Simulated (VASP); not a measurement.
# TiAu (Pm-3m) in VASP: notebook, part 2 of 2

VASP 6.6.1.

## Step 3: Single point, r2SCAN

The input, POSCAR:

```
TiAu
1.0
    3.2439540500      0.0000000000      0.0000000000
    0.0000000000      3.2439540500      0.0000000000
    0.0000000000      0.0000000000      3.2439540500
Ti Au
1 1
Direct
    0.5000000000      0.5000000000      0.5000000000
    0.0000000000      0.0000000000      0.0000000000
```

The input, INCAR.step1:

```
SYSTEM = TiAu
PREC     = Accurate       ! precision mode
ENCUT    = 550            ! plane-wave cutoff, eV
ISMEAR   = -1             ! smearing method
SIGMA    = 0.1            ! smearing width, eV
LREAL    = .FALSE.        ! projectors in reciprocal space
LASPH    = .TRUE.         ! aspherical terms in the spheres
NELM     = 120            ! most SCF steps
NBANDS   = 18             ! bands
GGA      = PE             ! functional
ALGO     = Normal         ! electronic algorithm
EDIFF    = 1E-5           ! SCF threshold, eV
LWAVE    = .TRUE.         ! write WAVECAR
LCHARG   = .FALSE.        ! write CHGCAR
GGA_COMPAT= .FALSE.
```

The input, INCAR.step2:

```
SYSTEM = TiAu
PREC     = Accurate       ! precision mode
ENCUT    = 550            ! plane-wave cutoff, eV
EDIFF    = 1E-6           ! SCF threshold, eV
ISMEAR   = -1             ! smearing method
SIGMA    = 0.1            ! smearing width, eV
LREAL    = .FALSE.        ! projectors in reciprocal space
LASPH    = .TRUE.         ! aspherical terms in the spheres
NELM     = 120            ! most SCF steps
ALGO     = Normal         ! electronic algorithm
ISIF     = 2              ! what is computed and relaxed
LWAVE    = .FALSE.        ! write WAVECAR
LCHARG   = .TRUE.         ! write CHGCAR
METAGGA  = R2SCAN         ! meta-GGA
LMIXTAU  = .TRUE.       
LELF     = .TRUE.         ! ELF
LVHAR    = .TRUE.       
NBANDS   = 18             ! bands
ISTART   = 1            
GGA_COMPAT= .FALSE.
```

The input, KPOINTS:

```
Automatic mesh
0
G
  10 10 10
  0 0 0
```

Potentials or basis: VASP PAW PBE potentials, release 64 (Ti_sv, Au).

On the command line:

```console
> cat potpaw_PBE.64/Ti_sv/POTCAR potpaw_PBE.64/Au/POTCAR > POTCAR
> cp INCAR.step1 INCAR
> mpirun -np 1 vasp_std > vasp.out
> cp INCAR.step2 INCAR
> mpirun -np 1 vasp_std > vasp.out
```

OUTCAR:

```text
SYSTEM = TiAu
   PREC = Accurate
   ENCUT = 550
   EDIFF = 1E-6
   ISMEAR = -1
   LREAL = .FALSE.
   LASPH = .TRUE.
   NELM = 120
   ISIF = 2
   METAGGA = R2SCAN
   ISTART = 1

 ion  position               nearest neighbor table
   1  0.500  0.500  0.500-   2 2.81   2 2.81   2 2.81   2 2.81   2 2.81   2 2.81   2 2.81   2 2.81

   2  0.000  0.000  0.000-   1 2.81   1 2.81   1 2.81   1 2.81   1 2.81   1 2.81   1 2.81   1 2.81

  LATTYP: Found a simple cubic cell.
 ALAT       =     3.2439540500

  Lattice vectors:

 A1 = (   3.2439540500,   0.0000000000,   0.0000000000)
 A2 = (   0.0000000000,   3.2439540500,   0.0000000000)
 A3 = (   0.0000000000,   0.0000000000,   3.2439540500)

Analysis of symmetry for initial positions (statically):
=====================================================================
 Subroutine PRICEL returns:
 Original cell was already a primitive cell.

 Routine SETGRP: Setting up the symmetry group for a
 simple cubic supercell.

 Subroutine GETGRP returns: Found 48 space group operations
 (whereof 48 operations were pure point group operations)
 out of a pool of 48 trial point group operations.

The static configuration has the point symmetry O_h .

Analysis of symmetry for dynamics (positions and initial velocities):
=====================================================================
 Subroutine PRICEL returns:
 Original cell was already a primitive cell.

 Routine SETGRP: Setting up the symmetry group for a
 simple cubic supercell.

 Subroutine GETGRP returns: Found 48 space group operations
 (whereof 48 operations were pure point group operations)
 out of a pool of 48 trial point group operations.

The dynamic configuration has the point symmetry O_h .

[... 110 lines left out ...]
   NUPDOWN=      -1.0000    fix difference up-down
   EMIN   =  10.00;   EMAX   =-10.00  energy-range for DOS
   EFERMI =   0.00;   METHOD = LEGACY
   ISMEAR =    -1;   SIGMA  =   0.10  broadening in eV -4-tet -1-fermi 0-gaus
   EFERMI_NEDOS =   21; number of points for ismear=-14 and -15
   IALGO  =     38    algorithm
   IMIX   =      4    mixing-type and parameters
     AMIX     =   0.40;   BMIX     =  1.00
     AMIX_MAG =   1.60;   BMIX_MAG =  1.00
  volume/ion in A,a.u.               =      17.07       115.18
  Fermi-wavevector in a.u.,A,eV,Ry     =   1.435190  2.712116 28.024879  2.059770
  Thomas-Fermi vector in A             =   2.554516
   LORBIT       =      0    0 simple, 1 ext, 2 COOP (PROOUT), +10 PAW based schemes
   METAGGA = R2SCAN    functional components
   LHFCALC =     F    Hartree Fock is set to
   AEXX    =    0.0000 exact exchange contribution
   IVDW    =     0    specifies the selected vdW correction
   LEPSILON=     F    determine dielectric tensor
   LRPA    =     F    only Hartree local field effects (RPA)
 non-spin polarized calculation
  energy-cutoff  :      550.00
  volume of cell :       34.14
 maximum number of plane-waves:      1021
 NGX is ok and might be reduce to    28
   NGX = 13   NGY = 13   NGZ = 13

 number of electron      22.9999998 magnetization

 Free energy of the ion-electron system (eV)
  ---------------------------------------------------
  ext. energy  EPLUGINS =         0.00000000
  ---------------------------------------------------
  free energy    TOTEN  =       -64.25292953 eV

  energy without entropy =      -64.14922227  energy(sigma->0) =      -64.20107590

 E-fermi :   9.4456     XC(G=0): -13.1672

 val. band max:        9.4325039849   @ k =   0.4000   0.2000   0.1000
 cond. band min:       9.4459297349   @ k =   0.3000   0.2000   0.0000
 fundamental gap:      0.0134257500
 Fermi energy:         9.4455689498

 k-point     1 :       0.0000    0.0000    0.0000
  band No.  band energies     occupation
      1     -50.4963      2.00000
      2     -25.6261      2.00000
      3     -25.6261      2.00000
      4     -25.6261      2.00000
      5       0.2340      2.00000
      6       2.7822      2.00000
[... 481 lines left out ...]
      5       1.9358      2.00000
      6       3.3162      2.00000
[... 10 lines left out ...]
     17      18.3864      0.00000
     18      19.0399      0.00000

 [... further k-points ...]

------------------------ aborting loop because EDIFF is reached ----------------------------------------

  FORCE on cell =-STRESS in cart. coord.  units (eV):
  Direction    XX          YY          ZZ          XY          YZ          ZX
  --------------------------------------------------------------------------------------
  -------------------------------------------------------------------------------------
  Total        0.0622556      0.0622556      0.0622556      0.0000000      0.0000000      0.0000000
  in kB        2.9218971      2.9218971      2.9218971      0.0000000      0.0000000      0.0000000
  external PRESSURE =       2.9218971 kB  Pullay stress =       0.0000000 kB

 VOLUME and BASIS-vectors are now :
 -----------------------------------------------------------------------------
  energy-cutoff  :      550.00
  volume of cell :       34.14
      direct lattice vectors                 reciprocal lattice vectors
     3.243954050  0.000000000  0.000000000     0.308265772  0.000000000  0.000000000
     0.000000000  3.243954050  0.000000000     0.000000000  0.308265772  0.000000000
     0.000000000  0.000000000  3.243954050     0.000000000  0.000000000  0.308265772

 POSITION                                       TOTAL-FORCE (eV/Angst)
 -----------------------------------------------------------------------------------
      1.62198      1.62198      1.62198         0.000000      0.000000      0.000000
      0.00000      0.00000      0.00000         0.000000      0.000000      0.000000
 -----------------------------------------------------------------------------------
    total drift:                                0.000000      0.000000      0.000000

  FREE ENERGIE OF THE ION-ELECTRON SYSTEM (eV)
  ---------------------------------------------------
  free  energy   TOTEN  =       -64.2529295271 eV

  energy  without entropy=      -64.1492222742  energy(sigma->0) =      -64.20107590
```

Run time: 4.5 min. Hardware: 1 thread of Intel Xeon 8259CL, shared host; peak memory 0.19 GiB.

Results:

```
Free energy            : -64.2529 eV
Pressure               : 0.3 GPa
Band gap on the k mesh : zero (an odd number of electrons rules out a gap without spin polarisation)
```

Caveat: the PAW data sets were made with another functional, which shifts forces and pressure a little; spin-orbit coupling is left out, which moves the levels of the heavy elements.

## Step 4: Single point, r2SCAN

POSCAR is that of step 3.

The input, INCAR.step1:

```
PREC     = Accurate       # precision mode
ENCUT    = 550            # plane-wave cutoff, eV
ISMEAR   = -1             # smearing method
SIGMA    = 0.1            # smearing width, eV
LREAL    = False          # projectors in reciprocal space
LASPH    = True           # aspherical terms in the spheres
NELM     = 120            # most SCF steps
NBANDS   = 18             # bands
GGA      = PE             # functional
ALGO     = Normal         # electronic algorithm
EDIFF    = 1E-5           # SCF threshold, eV
LWAVE    = True           # write WAVECAR
LCHARG   = False          # write CHGCAR
GGA_COMPAT= False
```

The input, INCAR.step2:

```
PREC     = Accurate       # precision mode
ENCUT    = 550            # plane-wave cutoff, eV
EDIFF    = 1E-6           # SCF threshold, eV
ISMEAR   = -1             # smearing method
SIGMA    = 0.1            # smearing width, eV
LREAL    = False          # projectors in reciprocal space
LASPH    = True           # aspherical terms in the spheres
NELM     = 120            # most SCF steps
ALGO     = Normal         # electronic algorithm
ISIF     = 2              # what is computed and relaxed
LWAVE    = False          # write WAVECAR
LCHARG   = True           # write CHGCAR
METAGGA  = R2SCAN         # meta-GGA
LMIXTAU  = True         
LELF     = True           # ELF
LVHAR    = True         
NBANDS   = 18             # bands
ISTART   = 1            
GGA_COMPAT= False
```

The input, KPOINTS:

```
regular mesh
0
Gamma
  10 10 10
```

On the command line:

```console
> cat potpaw_PBE.64/Ti_sv/POTCAR potpaw_PBE.64/Au/POTCAR > POTCAR
> cp INCAR.step1 INCAR
> mpirun -np 1 vasp_std > vasp.out
> cp INCAR.step2 INCAR
> mpirun -np 1 vasp_std > vasp.out
```

Run time: 4.5 min. Hardware: 1 thread of Intel Xeon 8259CL, shared host; peak memory 0.19 GiB.

It converged, with:

```
Free energy            : -64.2529 eV
Pressure               : 0.3 GPa
Band gap on the k mesh : zero (an odd number of electrons rules out a gap without spin polarisation)
```

Levels at points of the mesh, in eV from the Fermi level:
| k point | band 10 | band 11 | band 12 | band 13 | band 14 | band 15 |
| --- | --- | --- | --- | --- | --- | --- |
| (0.00, 0.00, 0.00) | -4.65 | 0.32 | 0.32 | 2.07 | 2.07 | 2.07 |
| (0.50, 0.00, 0.00) | -4.09 | -2.62 | -0.78 | 0.30 | 0.30 | 1.54 |
| (0.50, 0.50, 0.00) | -2.21 | -0.47 | -0.47 | 0.77 | 2.04 | 2.04 |
| (0.50, 0.50, 0.50) | -2.02 | -2.02 | -2.02 | 2.33 | 2.33 | 2.45 |

Caveat: the PAW data sets were made with another functional, which shifts forces and pressure a little; spin-orbit coupling is left out, which moves the levels of the heavy elements.

## Step 5: Single point, r2SCAN

This run uses another cell than the first one, of 17.41 Å³/atom.

The input, POSCAR:

```
TiAu
1.0
    3.2654378100      0.0000000000      0.0000000000
    0.0000000000      3.2654378100      0.0000000000
    0.0000000000      0.0000000000      3.2654378100
Ti Au
1 1
Direct
    0.5000000000      0.5000000000      0.5000000000
    0.0000000000      0.0000000000      0.0000000000
```

The input, INCAR.step1:

```
PREC = Accurate
ENCUT = 550
ISMEAR = -1
SIGMA = 0.1
LREAL = F
LASPH = T
NELM = 120
NBANDS = 18
GGA = PE
ALGO = Normal
EDIFF = 1E-5
LWAVE = T
LCHARG = F
GGA_COMPAT = F
```

The input, INCAR.step2:

```
PREC = Accurate
ENCUT = 550
EDIFF = 1E-6
ISMEAR = -1
SIGMA = 0.1
LREAL = F
LASPH = T
NELM = 120
ALGO = Normal
ISIF = 2
LWAVE = F
LCHARG = F
METAGGA = R2SCAN
LMIXTAU = T
NBANDS = 18
ISTART = 1
GGA_COMPAT = F
```

The input, KPOINTS:

```
Automatic mesh
0
Gamma
  10 10 10
```

Potentials or basis: VASP PAW PBE potentials, release 64 (Ti_sv, Au).

On the command line:

```console
> cat potpaw_PBE.64/Ti_sv/POTCAR potpaw_PBE.64/Au/POTCAR > POTCAR
> cp INCAR.step1 INCAR
> mpirun -np 1 vasp_std > vasp.out
> cp INCAR.step2 INCAR
> mpirun -np 1 vasp_std > vasp.out
```

OUTCAR:

```text
PREC = Accurate
   ENCUT = 550
   EDIFF = 1E-6
   ISMEAR = -1
   LREAL = F
   LASPH = T
   NELM = 120
   ISIF = 2
   METAGGA = R2SCAN
   ISTART = 1

 ion  position               nearest neighbor table
   1  0.500  0.500  0.500-   2 2.83   2 2.83   2 2.83   2 2.83   2 2.83   2 2.83   2 2.83   2 2.83

   2  0.000  0.000  0.000-   1 2.83   1 2.83   1 2.83   1 2.83   1 2.83   1 2.83   1 2.83   1 2.83

  LATTYP: Found a simple cubic cell.
 ALAT       =     3.2654378100

  Lattice vectors:

 A1 = (   3.2654378100,   0.0000000000,   0.0000000000)
 A2 = (   0.0000000000,   3.2654378100,   0.0000000000)
 A3 = (   0.0000000000,   0.0000000000,   3.2654378100)

Analysis of symmetry for initial positions (statically):
=====================================================================
 Subroutine PRICEL returns:
 Original cell was already a primitive cell.

 Routine SETGRP: Setting up the symmetry group for a
 simple cubic supercell.

 Subroutine GETGRP returns: Found 48 space group operations
 (whereof 48 operations were pure point group operations)
 out of a pool of 48 trial point group operations.

The static configuration has the point symmetry O_h .
[... 158 lines left out ...]

  energy without entropy =      -64.14234035  energy(sigma->0) =      -64.19521086

 E-fermi :   9.1749     XC(G=0): -13.0478

 val. band max:        9.1699701491   @ k =   0.4000   0.2000   0.1000
 cond. band min:       9.1758105190   @ k =   0.2000   0.2000   0.0000
 fundamental gap:      0.0058403698
 Fermi energy:         9.1748568957

 k-point     1 :       0.0000    0.0000    0.0000
  band No.  band energies     occupation
      1     -50.8052      2.00000
      2     -25.9344      2.00000
      3     -25.9344      2.00000
      4     -25.9344      2.00000
      5       0.1007      2.00000
      6       2.6534      2.00000
[... 481 lines left out ...]
      5       1.7781      2.00000
      6       3.1696      2.00000
[... 10 lines left out ...]
     17      17.9517      0.00000
     18      18.6013      0.00000

 [... further k-points ...]

------------------------ aborting loop because EDIFF is reached ----------------------------------------

  FORCE on cell =-STRESS in cart. coord.  units (eV):
  Direction    XX          YY          ZZ          XY          YZ          ZX
  --------------------------------------------------------------------------------------
  -------------------------------------------------------------------------------------
  Total       -0.5779417     -0.5779417     -0.5779417      0.0000000      0.0000000     -0.0000000
  in kB      -26.5931870    -26.5931870    -26.5931870      0.0000000      0.0000000     -0.0000000
  external PRESSURE =     -26.5931870 kB  Pullay stress =       0.0000000 kB

 VOLUME and BASIS-vectors are now :
 -----------------------------------------------------------------------------
  energy-cutoff  :      550.00
  volume of cell :       34.82
      direct lattice vectors                 reciprocal lattice vectors
     3.265437810  0.000000000  0.000000000     0.306237650  0.000000000  0.000000000
     0.000000000  3.265437810  0.000000000     0.000000000  0.306237650  0.000000000
     0.000000000  0.000000000  3.265437810     0.000000000  0.000000000  0.306237650

 POSITION                                       TOTAL-FORCE (eV/Angst)
 -----------------------------------------------------------------------------------
      1.63272      1.63272      1.63272         0.000000      0.000000      0.000000
      0.00000      0.00000      0.00000         0.000000      0.000000      0.000000
 -----------------------------------------------------------------------------------
    total drift:                                0.000000      0.000000      0.000000

  FREE ENERGIE OF THE ION-ELECTRON SYSTEM (eV)
  ---------------------------------------------------
  free  energy   TOTEN  =       -64.2480813634 eV

  energy  without entropy=      -64.1423403530  energy(sigma->0) =      -64.19521086
```

OUTCAR.step1:

```text
PREC = Accurate
   ENCUT = 550
   ISMEAR = -1
   LREAL = F
   LASPH = T
   NELM = 120
[... 724 lines left out ...]
 -----------------------------------------------------------------------------------
      1.63272      1.63272      1.63272         0.000000      0.000000      0.000000
      0.00000      0.00000      0.00000         0.000000      0.000000      0.000000
 -----------------------------------------------------------------------------------
    total drift:                                0.000000      0.000000      0.000000

  FREE ENERGIE OF THE ION-ELECTRON SYSTEM (eV)
  ---------------------------------------------------
  free  energy   TOTEN  =       -11.7415609580 eV

  energy  without entropy=      -11.6290921593  energy(sigma->0) =      -11.68532656
```

OSZICAR.step1:

```text
N       E                     dE             d eps       ncg     rms          rms(c)
DAV:   1     0.213670404006E+03    0.21367E+03   -0.12253E+04  2032   0.148E+03
DAV:   2     0.260748337014E+01   -0.21106E+03   -0.20460E+03  2116   0.387E+02
DAV:   3    -0.129151426778E+02   -0.15523E+02   -0.15289E+02  3098   0.941E+01
DAV:   4    -0.135898188469E+02   -0.67468E+00   -0.67114E+00  2554   0.161E+01
DAV:   5    -0.136048138778E+02   -0.14995E-01   -0.14987E-01  2464   0.235E+00    0.108E+01
DAV:   6    -0.119118369676E+02    0.16930E+01   -0.66338E+00  2162   0.250E+01    0.377E+00
DAV:   7    -0.118070367870E+02    0.10480E+00   -0.13765E+00  2160   0.109E+01    0.350E+00
DAV:   8    -0.117449919630E+02    0.62045E-01   -0.26112E-01  2240   0.460E+00    0.160E+00
DAV:   9    -0.117418535146E+02    0.31384E-02   -0.25590E-02  2352   0.181E+00    0.151E-01
DAV:  10    -0.117415399822E+02    0.31353E-03   -0.29059E-03  2290   0.487E-01    0.662E-02
DAV:  11    -0.117415803071E+02   -0.40325E-04   -0.30490E-04  2366   0.147E-01    0.356E-02
DAV:  12    -0.117415604139E+02    0.19893E-04   -0.50370E-05  2184   0.807E-02    0.128E-02
DAV:  13    -0.117415609580E+02   -0.54406E-06   -0.69083E-06  1184   0.257E-02
   1 F= -.11741561E+02 E0= -.11685327E+02  d E =-.112469E+00
```

Wall time 3.8 min (1 thread of Intel Xeon 8259CL, shared host); peak memory 0.19 GiB.

Results:

| Quantity | Value |
| --- | --- |
| Free energy | -64.2481 eV |
| Pressure | -2.7 GPa |
| Band gap on the k mesh | zero (an odd number of electrons rules out a gap without spin polarisation) |

Caveat: the PAW data sets were made with another functional, which shifts forces and pressure a little; spin-orbit coupling is left out, which moves the levels of the heavy elements.

## Step 6: Single point, r2SCAN

This run uses another cell than the first one, of 17.75 Å³/atom.

The input, POSCAR:

```
TiAu
1.0
    3.2866425500      0.0000000000      0.0000000000
    0.0000000000      3.2866425500      0.0000000000
    0.0000000000      0.0000000000      3.2866425500
Ti Au
1 1
Direct
    0.5000000000      0.5000000000      0.5000000000
    0.0000000000      0.0000000000      0.0000000000
```

The input, INCAR.step1:

```
PREC = Accurate ; ENCUT = 550
ISMEAR = -1 ; SIGMA = 0.1
LREAL = False ; LASPH = True
NELM = 120 ; NBANDS = 18
GGA = PE ; ALGO = Normal
EDIFF = 1E-5 ; LWAVE = True
LCHARG = False ; GGA_COMPAT = False
```

The input, INCAR.step2:

```
PREC = Accurate ; ENCUT = 550
EDIFF = 1E-6 ; ISMEAR = -1
SIGMA = 0.1 ; LREAL = False
LASPH = True ; NELM = 120
ALGO = Normal ; ISIF = 2
LWAVE = False ; LCHARG = True
METAGGA = R2SCAN ; LMIXTAU = True
LELF = True ; LVHAR = True
NBANDS = 18 ; ISTART = 1
GGA_COMPAT = False
```

The input, KPOINTS:

```
regular mesh
0
Gamma
  10 10 10
```

Potentials or basis: VASP PAW PBE potentials, release 64 (Ti_sv, Au).

On the command line:

```console
> cat potpaw_PBE.64/Ti_sv/POTCAR potpaw_PBE.64/Au/POTCAR > POTCAR
> cp INCAR.step1 INCAR
> mpirun -np 1 vasp_std > vasp.out
> cp INCAR.step2 INCAR
> mpirun -np 1 vasp_std > vasp.out
```

It took 4 min on 1 thread of Intel Xeon 8259CL, shared host; peak memory 0.19 GiB.

It converged, with:

```yaml
Free_energy: -64.2313 eV
Pressure: -5.3 GPa
Band_gap_on_the_k_mesh: zero (an odd number of electrons rules out a gap without spin polarisation)
```

Levels at points of the mesh, in eV from the Fermi level:
| k point | band 9 | band 10 | band 11 | band 12 | band 13 | band 14 | band 15 | band 16 |
| --- | --- | --- | --- | --- | --- | --- | --- | --- |
| (0.00, 0.00, 0.00) | -4.52 | -4.52 | 0.29 | 0.29 | 1.95 | 1.95 | 1.95 | 6.84 |
| (0.50, 0.00, 0.00) | -4.25 | -3.95 | -2.61 | -0.71 | 0.31 | 0.31 | 1.47 | 2.60 |
| (0.50, 0.50, 0.00) | -3.54 | -2.19 | -0.43 | -0.43 | 0.72 | 1.91 | 1.91 | 2.15 |
| (0.50, 0.50, 0.50) | -3.49 | -1.89 | -1.89 | -1.89 | 2.20 | 2.20 | 2.27 | 7.49 |

Caveat: the cell stands under tension; the PAW data sets were made with another functional, which shifts forces and pressure a little; spin-orbit coupling is left out, which moves the levels of the heavy elements.

## Step 7: Summary

```tsv
cell	gap on the mesh (eV)	pressure (GPa)
a = 3.244 Å, 2 atoms	none	0.3
a = 3.265 Å, 2 atoms	none	-2.7
a = 3.287 Å, 2 atoms	none	-5.3
```

Alike in all rows: task single point; level r2SCAN; potentials or basis VASP PAW PBE potentials, release 64 (Ti_sv, Au); no spin polarisation; k mesh 10 × 10 × 10; cutoff (eV) 550; smearing fermi-dirac 0.1 eV.

Caveats: the PAW data sets were made with another functional, which shifts forces and pressure a little; spin-orbit coupling is left out, which moves the levels of the heavy elements; the cell stands under tension (at least some runs).

Absolute energies hang on the potentials; compare differences alone.
